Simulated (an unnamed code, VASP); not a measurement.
# Co: VASP beside the unnamed code, part 2 of 2

Aim: how closely do two programs agree when they are given the same cell, functional and k mesh? The cell is taken from a series of runs on this material, whose earlier steps may have relaxed, scaled, displaced or heated it; both programs get it as it stands.

VASP 6.6.1 and the unnamed code.

So far. Step 3 (VASP: single point, PBEsol, pair 1): The run ends at a pressure of -17.20 GPa.

In doubt: warnings of the run leave room for a lower electronic state (step 5), so energies may not be the lowest and differences between runs may mislead.

### 5. The unnamed code: single point, PBEsol, pair 2

Level of this step: the unnamed code beside VASP: Kohn-Sham DFT, plane waves, PBEsol (unnamed code).

With cell and atoms fixed, the geometry can't cause a difference; cores, projectors, grids and the points listed under the comparison can.

The cell is taken from a series of runs on this material, whose earlier steps may have relaxed, scaled, displaced or heated it; both programs get it as it stands.

Input file input.yaml:

```yaml
crystal:
  lattice:
    - [2.4705617809, 0.0, 0.0]
    - [-1.2352808905, 2.1395692639, 0.0]
    - [0.0, 0.0, 8.0882338]
  atoms:
    - { symbol: Co, position: [0.0, 0.0, 0.0], spin: 0.2274 }
    - { symbol: Co, position: [0.33333333, 0.66666667, 0.25], spin: 0.2272 }
    - { symbol: Co, position: [0.0, 0.0, 0.5], spin: 0.2272 }
    - { symbol: Co, position: [0.66666667, 0.33333333, 0.75], spin: 0.2272 }
magnetization:
  spin_polarized: true
  initial_magnetization: 0.909
  spin_locking: { lock_magnetization: hard }
kpoints:
  mp_grid: { grid: [18, 18, 5] }
hamiltonian:
  xc: pbesol
  pseudopotentials: { kind: paw, paw: { folder: soft_1 }, xc_functional: pbe }
scf:
  occupations: { method: fermi_dirac, width: 0.05 }
  max_iter: 120
  convergence: { dr2_threshold: 1.0e-08 }
  lower_state_search: "off"
basis:
  ecutwfc: 420.0
```

Launch:

```bash
dft run input.yaml --threads 1 --pin off --max-ram 2560MiB --backend cpu --events-out ev --progress --plain --runs-dir out
```

Numbers of over 12 decimals in the logs are rounded to 6 here.

The log of the run:

```text
[...]
Crystal: 4 atoms, lattice volume = 42.754 Å³
Basis set: ecut = 420 eV, 813 PW (Γ)
Bands: 42, of which v1, the nominal top of the filled ones, is band 34 counted from 1 (33 counted from 0)
Symmetry: 12 space group operations
[...]
k-points: 165 of 1620
[...]
Starting moments: Σ|m| = 0.909 μB on 4 of 4 sites
[...]
Absolute magnetization: 1.3167 μB (∫|ρ↑−ρ↓|, with the PAW one-centre terms)
[...]
Per-site moments (μB) at R_I (Å): [(0.554310, 1.019107), (-0.075224, 1.019107), (0.554258, 1.019107), (-0.075224, 1.019107)]
Free energy (F): -20371.198138 eV
[...]
Internal energy: -20371.114453 eV  (E = F + TS)
E sigma→0 (E₀):  -20371.156295 eV
Entropy (-TS):   -0.083686 eV (-20.921 meV/atom)
Fermi energy:    18.765477 (↑ 18.714547, ↓ 18.816407) eV
[...]
[key lines of the parts left out:]
SCF converged after 36 iterations
Magnetization: 0.9090 μB (34.4545 up, 33.5455 down)
```

Wall time 4.4 min (1 thread of Intel Xeon at 2.50GHz (Skylake/Cascade Lake), shared host); peak memory 0.62 GiB.

### 6. VASP: single point, PBEsol, pair 2

The same cell, functional, mesh and smearing now go to VASP, with its own data sets.

Input file INCAR:

```
SYSTEM = Co
PREC = Accurate
ENCUT = 520
EDIFF = 1E-06
NELM = 200
ISMEAR = -1
SIGMA = 0.05
LREAL = .FALSE.
ALGO = Normal
GGA = PS
NBANDS = 27
ISPIN = 2
MAGMOM = 0.55 -0.08 0.55 -0.08
LASPH = .TRUE.
LMAXMIX = 4
LORBIT = 11
LWAVE = .FALSE.
LCHARG = .FALSE.
ISIF = 2
NUPDOWN = 0.909
GGA_COMPAT = .FALSE.
KPAR = 2
```

Input file POSCAR:

```
Co
1.0
    2.4705617809      0.0000000000      0.0000000000
   -1.2352808905      2.1395692639      0.0000000000
    0.0000000000      0.0000000000      8.0882338000
Co
4
Direct
    0.0000000000      0.0000000000      0.0000000000
    0.3333333333      0.6666666667      0.2500000000
    0.0000000000      0.0000000000      0.5000000000
    0.6666666667      0.3333333333      0.7500000000
```

Input file KPOINTS:

```
Automatic mesh
0
Gamma
18 18 5
0 0 0
```

The projector-augmented-wave data sets are Co (PBE family, release 64).

Launch:

```bash
mpirun -np 2 vasp_std
```

The log of the run:

```text
[banner, memory and clock lines left out]
running    2 mpi-ranks, on    1 nodes
[...]
[... a notice as in an earlier step ...]

 LDA part: xc-table for (Slater+PW92), standard interpolation
 POSCAR, INCAR and KPOINTS ok, starting setup
[...]
entering main loop
       N       E                     dE             d eps       ncg     rms          rms(c)
DAV:   1     0.235253144016E+03    0.23525E+03   -0.15292E+04 12172   0.176E+03
DAV:   2    -0.227283258808E+02   -0.25798E+03   -0.24425E+03 11996   0.334E+02
DAV:   3    -0.360153929679E+02   -0.13287E+02   -0.12461E+02 12589   0.106E+02
DAV:   4    -0.362423458208E+02   -0.22695E+00   -0.22654E+00 14232   0.136E+01
[...]
DAV:  23    -0.301500594536E+02   -0.19035E-05   -0.29443E-05 17410   0.501E-02    0.136E-03
DAV:  24    -0.301500592950E+02    0.15863E-06   -0.30591E-05 12170   0.901E-02    0.151E-03
DAV:  25    -0.301500594901E+02   -0.19505E-06   -0.25931E-06  9157   0.142E-02
   1 F= -.30150059E+02 E0= -.30107439E+02  d E =-.852413E-01  mag=     0.9090
```

From OUTCAR (step 6):

```text
  Total       -4.6917121     -4.6917121     -5.1685636      0.0000000      0.0000000      0.0000000
  in kB     -175.8191476   -175.8191476   -193.6888786      0.0000000      0.0000000      0.0000000
  external PRESSURE =    -181.7757246 kB  Pullay stress =       0.0000000 kB

 POSITION                                       TOTAL-FORCE (eV/Angst)
 -----------------------------------------------------------------------------------
      0.00000      0.00000      0.00000        -0.000000      0.000000     -0.000000
     -0.00000      1.42638      2.02206        -0.000000      0.000000      0.000000
      0.00000      0.00000      4.04412        -0.000000      0.000000     -0.000000
      1.23528      0.71319      6.06618         0.000000     -0.000000      0.000000
 -----------------------------------------------------------------------------------
    total drift:                                0.000000     -0.000000      0.000000

  FREE ENERGIE OF THE ION-ELECTRON SYSTEM (eV)
  ---------------------------------------------------
  free  energy   TOTEN  =       -30.1500594901 eV

  energy  without entropy=      -30.0648181667  energy(sigma->0) =      -30.10743883

 magnetization (x)
# of ion       s       p       d       tot
------------------------------------------
    1       -0.003  -0.007   0.585   0.574
    2       -0.003  -0.012  -0.099  -0.114
    3       -0.003  -0.007   0.585   0.574
    4       -0.003  -0.012  -0.099  -0.114
--------------------------------------------------
tot         -0.011  -0.038   0.971   0.922

[... 1 part as in an earlier step ...]

[... 2 further parts left out ...]
[key lines of the parts left out:]
E-fermi :  10.2329
```

The run ends at a pressure of -18.18 GPa.

### 7. Differences

What differs besides the data sets and the points named for the pairs above, as far as they apply: the data sets hold 68 valence electrons in the unnamed code (on its PAW soft_1 files) and 36 in VASP. Total energies have different zeros and are not compared.

Both answers:

| quantity | unnamed code | VASP | difference |
| --- | --- | --- | --- |
| total moment, fixed by the input (μB) | 0.91 | 0.91 | 0.00 |
| moment on Co1 (μB) | 0.55 | 0.57 | -0.02 |
| moment on Co3 (μB) | 0.55 | 0.57 | -0.02 |
| moment on Co2 (μB) | -0.07 | -0.11 | +0.04 |
| moment on Co4 (μB) | -0.07 | -0.11 | +0.04 |

### 8. What came out

```yaml
difference_in_moment_on_co1_single_point_pbesol_pair_1: 0.016 μB
difference_in_moment_on_co2_single_point_pbesol_pair_2: 0.039 μB
```

**Reading.** The difference in moment on Co1 is 0.016 μB (single point, PBEsol, pair 1). The data sets hold unlike numbers of valence electrons (68 in the unnamed code and 36 in VASP), so part of the differences may come from the potentials. Pairs 1 and 2 hold one cell, so they aren't independent. How closely two codes agree says nothing of how well the functional describes the real material.

[Lines on the potential files, build, host, timing and source positions are cut from VASP's logs without a mark.]

[Logs are printed without paths, hosts, clocks, repeated set-up lines and the standing remarks that a program may print on its own settings, such as how far it seeks lower states.]

[Hosts, paths, dates, database ids (printed as entryN), source tags and the programs' standing remarks are cut or masked in the printed files.]

[VASP runs that did not converge can be left out without a line of their own.]
